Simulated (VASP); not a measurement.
# Ba2IrO4 (I4/mmm) in VASP: single point with PBEsol

Aim: the single point of Ba2IrO4 with PBEsol.

Everything below comes from runs of VASP 6.6.1. Logs are shortened: lines on timing, memory, paths and dates and some standing lists are left out, and cuts for length are marked.

## (1) The cell of the first run

The structure is tetragonal, space group I4/mmm (No. 139). The conventional cell has a = 3.984 Å, b = 3.984 Å, c = 13.190 Å, α = 90.00°, β = 90.00°, γ = 90.00°. Within 3.5 Å of Ba (site symmetry 4mm) lie 9 O at 2.63 to 2.82 Å and 4 Ir at 3.41 Å. Within 2.6 Å of Ir (site symmetry 4/mmm) lie 6 O at 1.99 to 2.05 Å. Within 2.6 Å of O (site symmetry mmm) lie 2 Ir at 1.99 Å. O (site symmetry 4mm) has 1 Ir at 2.05 Å and 1 Ba at 2.63 Å within 2.7 Å.

## (2) Single point, PBEsol

INCAR

```
PREC = Accurate
ENCUT = 520
EDIFF = 1E-6
ISMEAR = 0
SIGMA = 0.1
LREAL = F
LASPH = T
NELM = 100
ALGO = Normal
ISIF = 2
LWAVE = F
LCHARG = T
GGA = PS
LELF = T
LVHAR = T
NBANDS = 36
```

KPOINTS

```
Automatic mesh
0
Gamma
  12 12 12
```

POSCAR

```
Ba2IrO4
1.0
   -1.9918700260      1.9918700260      6.5949958929
    1.9918700260     -1.9918700260      6.5949958929
    1.9918700260      1.9918700260     -6.5949958929
Ba Ir O
2 1 4
Direct
    0.3546695079      0.3546695079      0.0000000000
    0.6453304921      0.6453304921      0.0000000000
    0.0000000000      0.0000000000      0.0000000000
    0.5000000000      0.0000000000      0.5000000000
    0.1552910713      0.1552910713      0.0000000000
    0.8447089287      0.8447089287      0.0000000000
    0.0000000000      0.5000000000      0.5000000000
```

Potentials or basis: VASP PAW PBE potentials, release 64 (Ba_sv, Ir, O).

Run with:

```
$ cat potpaw_PBE.64/Ba_sv/POTCAR potpaw_PBE.64/Ir/POTCAR potpaw_PBE.64/O/POTCAR > POTCAR
$ mpirun -np 1 vasp_std > vasp.out
```

OUTCAR:

```text
PREC = Accurate
   ENCUT = 520
   EDIFF = 1E-6
   ISMEAR = 0
   LREAL = F
   LASPH = T
   NELM = 100
   ISIF = 2
   GGA = PS

 ion  position               nearest neighbor table
   1  0.355  0.355  0.000-   5 2.63   4 2.76   7 2.76   4 2.76   7 2.76   6 2.82   6 2.82   6 2.82
                             6 2.82   3 3.41   3 3.41   3 3.41   3 3.41   2 3.83   2 3.94   2 3.94
   2  0.645  0.645  0.000-   6 2.63   4 2.76   7 2.76   4 2.76   7 2.76   5 2.82   5 2.82   5 2.82
                             5 2.82   3 3.41   3 3.41   3 3.41   3 3.41   1 3.83   1 3.94   1 3.94
   3  0.000  0.000  0.000-   4 1.99   7 1.99   7 1.99   4 1.99   6 2.05   5 2.05   2 3.41   1 3.41
                             2 3.41   1 3.41   2 3.41   1 3.41   2 3.41   1 3.41
   4  0.500  0.000  0.500-   3 1.99   3 1.99   2 2.76   2 2.76   1 2.76   1 2.76
   5  0.155  0.155  0.000-   3 2.05   1 2.63   2 2.82   2 2.82   2 2.82   2 2.82
   6  0.845  0.845  0.000-   3 2.05   2 2.63   1 2.82   1 2.82   1 2.82   1 2.82
   7  0.000  0.500  0.500-   3 1.99   3 1.99   2 2.76   2 2.76   1 2.76   1 2.76

  LATTYP: Found a body centered tetragonal cell.
 ALAT       =     3.9837400520
 C/A-ratio  =     3.3109569434

  Lattice vectors:

 A1 = (  -1.9918700260,   1.9918700260,   6.5949958929)
 A2 = (   1.9918700260,  -1.9918700260,   6.5949958929)
 A3 = (   1.9918700260,   1.9918700260,  -6.5949958929)

Analysis of symmetry for initial positions (statically):
=====================================================================
 Subroutine PRICEL returns:
 Original cell was already a primitive cell.

 Routine SETGRP: Setting up the symmetry group for a
 body centered tetragonal supercell.

 Subroutine GETGRP returns: Found 16 space group operations
 (whereof 16 operations were pure point group operations)
 out of a pool of 16 trial point group operations.

The static configuration has the point symmetry D_4h.

Analysis of symmetry for dynamics (positions and initial velocities):
=====================================================================
 Subroutine PRICEL returns:
 Original cell was already a primitive cell.

 Routine SETGRP: Setting up the symmetry group for a
 body centered tetragonal supercell.

 Subroutine GETGRP returns: Found 16 space group operations
 (whereof 16 operations were pure point group operations)
 out of a pool of 16 trial point group operations.

The dynamic configuration has the point symmetry D_4h.

 Subroutine INISYM returns: Found 16 space group operations
 (whereof 16 operations are pure point group operations),
 and found     1 'primitive' translations

----------------------------------------------------------------------------------------

                                     Primitive cell

  volume of cell :     104.6638

  direct lattice vectors                    reciprocal lattice vectors
    -1.991870026  1.991870026  6.594995893     0.000000000  0.251020395  0.075815059
     1.991870026 -1.991870026  6.594995893     0.251020395  0.000000000  0.075815059
     1.991870026  1.991870026 -6.594995893     0.251020395  0.251020395  0.000000000

  length of vectors
     7.171405945  7.171405945  7.171405945     0.262219682  0.262219682  0.354996447

  position of ions in fractional coordinates (direct lattice)
     0.354669508  0.354669508  0.000000000
     0.645330492  0.645330492  0.000000000
     0.000000000  0.000000000  0.000000000
     0.500000000  0.000000000  0.500000000
     0.155291071  0.155291071  0.000000000
     0.844708929  0.844708929  0.000000000
     0.000000000  0.500000000  0.500000000

  ion indices of the primitive-cell ions
   primitive index   ion index
                 1           1
                 2           2
                 3           3
                 4           4
                 5           5
                 6           6
                 7           7

----------------------------------------------------------------------------------------

 KPOINTS: Automatic mesh

Automatic generation of k-mesh.
 Grid dimensions read from file:
 generate k-points for:   12   12   12

 Generating k-lattice:

  Cartesian coordinates                     Fractional coordinates (reciprocal lattice)
     0.000000000  0.020918366  0.006317922     0.083333333  0.000000000 -0.000000000
     0.020918366  0.000000000  0.006317922     0.000000000  0.083333333 -0.000000000
     0.020918366  0.020918366  0.000000000     0.000000000  0.000000000  0.083333333

  Length of vectors
     0.021851640  0.021851640  0.029583037

  Shift w.r.t. Gamma in fractional coordinates (k-lattice)
     0.000000000  0.000000000  0.000000000

 Subroutine IBZKPT returns following result:
 ===========================================

 Found    163 irreducible k-points:

 Following reciprocal coordinates:
            Coordinates               Weight
  0.000000  0.000000  0.000000      1.000000
  0.083333  0.000000 -0.000000      8.000000
  0.166667 -0.000000  0.000000      8.000000
  0.250000 -0.000000  0.000000      8.000000
  0.333333 -0.000000  0.000000      8.000000
  0.416667 -0.000000  0.000000      8.000000
[... 16 lines left out ...]
  0.500000  0.166667  0.000000     16.000000
 -0.416667  0.166667 -0.000000     16.000000
 [... further k-points ...]
   k-points           NKPTS =    163   k-points in BZ     NKDIM =    163   number of bands    NBANDS=     36
   number of dos      NEDOS =    301   number of ions     NIONS =      7
   total plane-waves  NPLWV = 157464
   dimension x,y,z NGX =    54 NGY =   54 NGZ =   54
   dimension x,y,z NGXF=   108 NGYF=  108 NGZF=  108
   ions per type =               2   1   4
   NGX,Y,Z   is equivalent  to a cutoff of  12.52, 12.52, 12.52 a.u.
   NGXF,Y,Z  is equivalent  to a cutoff of  25.04, 25.04, 25.04 a.u.
 SYSTEM =  unknown system
   PREC   = accura    normal or accurate (medium, high low for compatibility)
   ISTART =      0    job   : 0-new  1-cont  2-samecut
   ICHARG =      2    charge: 1-file 2-atom 10-const
   ISPIN  =      1    spin polarized calculation?
   LNONCOLLINEAR =      F non collinear calculations
   LSORBIT =      F    spin-orbit coupling
   LASPH  =      T    aspherical Exc in radial PAW
   ENCUT  =  520.0 eV  38.22 Ry    6.18 a.u.  13.33 13.33 13.33*2*pi/ulx,y,z
   NELM   =    100;   NELMIN=  2; NELMDL= -5     # of ELM steps
   EDIFF  = 0.1E-05   stopping-criterion for ELM
   LREAL  =      F    real-space projection
   EDIFFG = 0.1E-04   stopping-criterion for IOM
   NSW    =      0    number of steps for IOM
   IBRION =     -1    ionic relax: 0-MD 1-quasi-New 2-CG
   NFREE  =      0    steps in history (QN), initial steepest desc. (CG)
   ISIF   =      2    stress and relaxation
   ISYM   =      2    0-nonsym 1-usesym 2-fastsym
   POTIM  = 0.5000    time-step for ionic-motion
   TEBEG  =    0.0;   TEEND  =   0.0 temperature during run
   PSTRESS=    0.0 pullay stress
   NELECT =      53.0000    total number of electrons
   NUPDOWN=      -1.0000    fix difference up-down
   EMIN   =  10.00;   EMAX   =-10.00  energy-range for DOS
   EFERMI =   0.00;   METHOD = LEGACY
   ISMEAR =     0;   SIGMA  =   0.10  broadening in eV -4-tet -1-fermi 0-gaus
   EFERMI_NEDOS =   21; number of points for ismear=-14 and -15
   IALGO  =     38    algorithm
   IMIX   =      4    mixing-type and parameters
     AMIX     =   0.40;   BMIX     =  1.00
     AMIX_MAG =   1.60;   BMIX_MAG =  1.00
  volume/ion in A,a.u.               =      14.95       100.90
  Fermi-wavevector in a.u.,A,eV,Ry     =   1.304872  2.465851 23.166521  1.702691
  Thomas-Fermi vector in A             =   2.435779
   LORBIT       =      0    0 simple, 1 ext, 2 COOP (PROOUT), +10 PAW based schemes
   GGA     = PS    functional components
   LHFCALC =     F    Hartree Fock is set to
   AEXX    =    0.0000 exact exchange contribution
   IVDW    =     0    specifies the selected vdW correction
   LEPSILON=     F    determine dielectric tensor
   LRPA    =     F    only Hartree local field effects (RPA)
 non-spin polarized calculation
 Gauss-broadening in eV      SIGMA  =   0.10
  energy-cutoff  :      520.00
  volume of cell :      104.66
 maximum number of plane-waves:      2880
 NGX is ok and might be reduce to    54
   NGX = 27   NGY = 27   NGZ = 27

 number of electron      52.9999999 magnetization

 Free energy of the ion-electron system (eV)
  ---------------------------------------------------
  ext. energy  EPLUGINS =         0.00000000
  ---------------------------------------------------
  free energy    TOTEN  =       -48.45814574 eV

  energy without entropy =      -48.43861685  energy(sigma->0) =      -48.44838130

 E-fermi :   4.5046     XC(G=0): -11.1421

 val. band max:        4.5017220963   @ k =   0.3333   0.2500   0.0833
 cond. band min:       4.5130377239   @ k =   0.4167   0.3333   0.0000
 fundamental gap:      0.0113156276
 Fermi energy:         4.5045895704

 k-point     1 :       0.0000    0.0000    0.0000
  band No.  band energies     occupation
      1     -22.2110      2.00000
      2     -21.9384      2.00000
      3     -15.2711      2.00000
      4     -14.5066      2.00000
      5     -12.9831      2.00000
      6     -12.7075      2.00000
[... 28 lines left out ...]
     35       9.9843      0.00000
     36      10.1785      0.00000

 k-point     2 :       0.0833    0.0000   -0.0000
  band No.  band energies     occupation
      1     -22.1999      2.00000
      2     -21.9368      2.00000
      3     -15.2433      2.00000
      4     -14.4973      2.00000
      5     -13.0026      2.00000
      6     -12.7236      2.00000
[... 28 lines left out ...]
     35       9.9994      0.00000
     36      10.3568      0.00000

 k-point     3 :       0.1667   -0.0000    0.0000
  band No.  band energies     occupation
      1     -22.1685      2.00000
      2     -21.9330      2.00000
      3     -15.1736      2.00000
      4     -14.4647      2.00000
      5     -13.0517      2.00000
      6     -12.7675      2.00000
[... 28 lines left out ...]
     35      10.1549      0.00000
     36      10.7249      0.00000

 k-point     4 :       0.2500   -0.0000    0.0000
  band No.  band energies     occupation
      1     -22.1233      2.00000
      2     -21.9295      2.00000
      3     -15.0997      2.00000
      4     -14.3968      2.00000
      5     -13.1091      2.00000
      6     -12.8278      2.00000
[... 28 lines left out ...]
     35      10.4864      0.00000
     36      11.0015      0.00000

 k-point     5 :       0.3333   -0.0000    0.0000
  band No.  band energies     occupation
      1     -22.0735      2.00000
      2     -21.9297      2.00000
      3     -15.0569      2.00000
      4     -14.2945      2.00000
      5     -13.1558      2.00000
      6     -12.8877      2.00000
[... 655 lines left out ...]
 k-point    22 :       0.4167    0.1667    0.0000
  band No.  band energies     occupation
      1     -21.9988      2.00000
      2     -21.9295      2.00000
      3     -14.8746      2.00000
      4     -14.2069      2.00000
      5     -13.1536      2.00000
      6     -12.8828      2.00000
[... 28 lines left out ...]
     35      11.1237      0.00000
     36      11.8561      0.00000

 k-point    23 :       0.5000    0.1667    0.0000
  band No.  band energies     occupation
      1     -21.9907      2.00000
      2     -21.9247      2.00000
      3     -14.8656      2.00000
      4     -14.1669      2.00000
      5     -13.1611      2.00000
      6     -12.8984      2.00000
[... 28 lines left out ...]
     35      11.1376      0.00000
     36      11.8572      0.00000

 k-point    24 :      -0.4167    0.1667   -0.0000
  band No.  band energies     occupation
      1     -22.0142      2.00000
      2     -21.9138      2.00000
      3     -14.8631      2.00000
      4     -14.2075      2.00000
      5     -13.1625      2.00000
      6     -12.8951      2.00000
[... 28 lines left out ...]
     35      11.1013      0.00000
     36      11.5238      0.00000

 [... further k-points ...]
[... 5 lines left out ...]
  --------------------------------------------------------------------------------------
  -------------------------------------------------------------------------------------
  Total        1.7792659      1.7792659      1.8489736      0.0000000      0.0000000     -0.0000000
  in kB       27.2367278     27.2367278     28.3038019      0.0000000      0.0000000     -0.0000000
  external PRESSURE =      27.5924191 kB  Pullay stress =       0.0000000 kB

 VOLUME and BASIS-vectors are now :
 -----------------------------------------------------------------------------
  energy-cutoff  :      520.00
  volume of cell :      104.66
      direct lattice vectors                 reciprocal lattice vectors
    -1.991870026  1.991870026  6.594995893     0.000000000  0.251020395  0.075815059
     1.991870026 -1.991870026  6.594995893     0.251020395  0.000000000  0.075815059
     1.991870026  1.991870026 -6.594995893     0.251020395  0.251020395  0.000000000

 POSITION                                       TOTAL-FORCE (eV/Angst)
 -----------------------------------------------------------------------------------
      0.00000      0.00000      4.67809        -0.000000     -0.000000     -0.064811
      0.00000      0.00000      8.51190         0.000000      0.000000      0.064811
      0.00000      0.00000      0.00000         0.000000      0.000000     -0.000000
      0.00000      1.99187      0.00000         0.000000      0.000000     -0.000000
      0.00000      0.00000      2.04829        -0.000000     -0.000000      0.050283
      0.00000      0.00000     11.14170         0.000000      0.000000     -0.050283
      1.99187      0.00000      0.00000         0.000000      0.000000     -0.000000
 -----------------------------------------------------------------------------------
    total drift:                               -0.000000     -0.000000     -0.000000

  FREE ENERGIE OF THE ION-ELECTRON SYSTEM (eV)
  ---------------------------------------------------
  free  energy   TOTEN  =       -48.4581457401 eV

  energy  without entropy=      -48.4386168547  energy(sigma->0) =      -48.44838130
```

It took 20 min on 1 thread of Intel Xeon Platinum 8488C (Sapphire Rapids), shared host; peak memory 0.76 GiB.

What came out:

```yaml
Free_energy: -48.4581 eV
Pressure: 2.8 GPa
Largest_force: 0.065 eV/Å
Band_gap_on_the_k_mesh: zero (an odd number of electrons rules out a gap without spin polarisation)
```

Forces in eV/Å, atoms in the order of the input:
```
Ba   0.000  0.000 -0.065
Ba   0.000  0.000  0.065
Ir   0.000  0.000  0.000
O    0.000  0.000  0.000
O    0.000  0.000  0.050
O    0.000  0.000 -0.050
O    0.000  0.000  0.000
```

Levels at points of the mesh, in eV from the Fermi level:
```
           k point  band 23  band 24  band 25  band 26  band 27  band 28  band 29  band 30  band 31  band 32
(0.00, 0.00, 0.00)    -2.26    -2.06    -2.06    -0.94    -0.94    -0.37     1.45     2.69     3.39     3.53
(0.50, 0.00, 0.00)    -2.40    -2.20    -1.00    -0.26    -0.08     0.65     3.85     4.43     4.51     5.64
(0.50, 0.50, 0.00)    -2.05    -1.91     0.38     0.39     0.46     2.80     3.44     4.07     4.91     5.81
(0.50, 0.50, 0.50)    -2.74    -1.94    -1.94    -0.70    -0.70    -0.38     1.60     1.84     3.91     4.22
```

Caveat: the PAW data sets were made with another functional, which shifts forces and pressure a little; spin-orbit coupling is left out, which moves the levels of the heavy elements; an odd number of electrons without spin polarisation forces a metal; a magnetic or distorted state may lie lower.
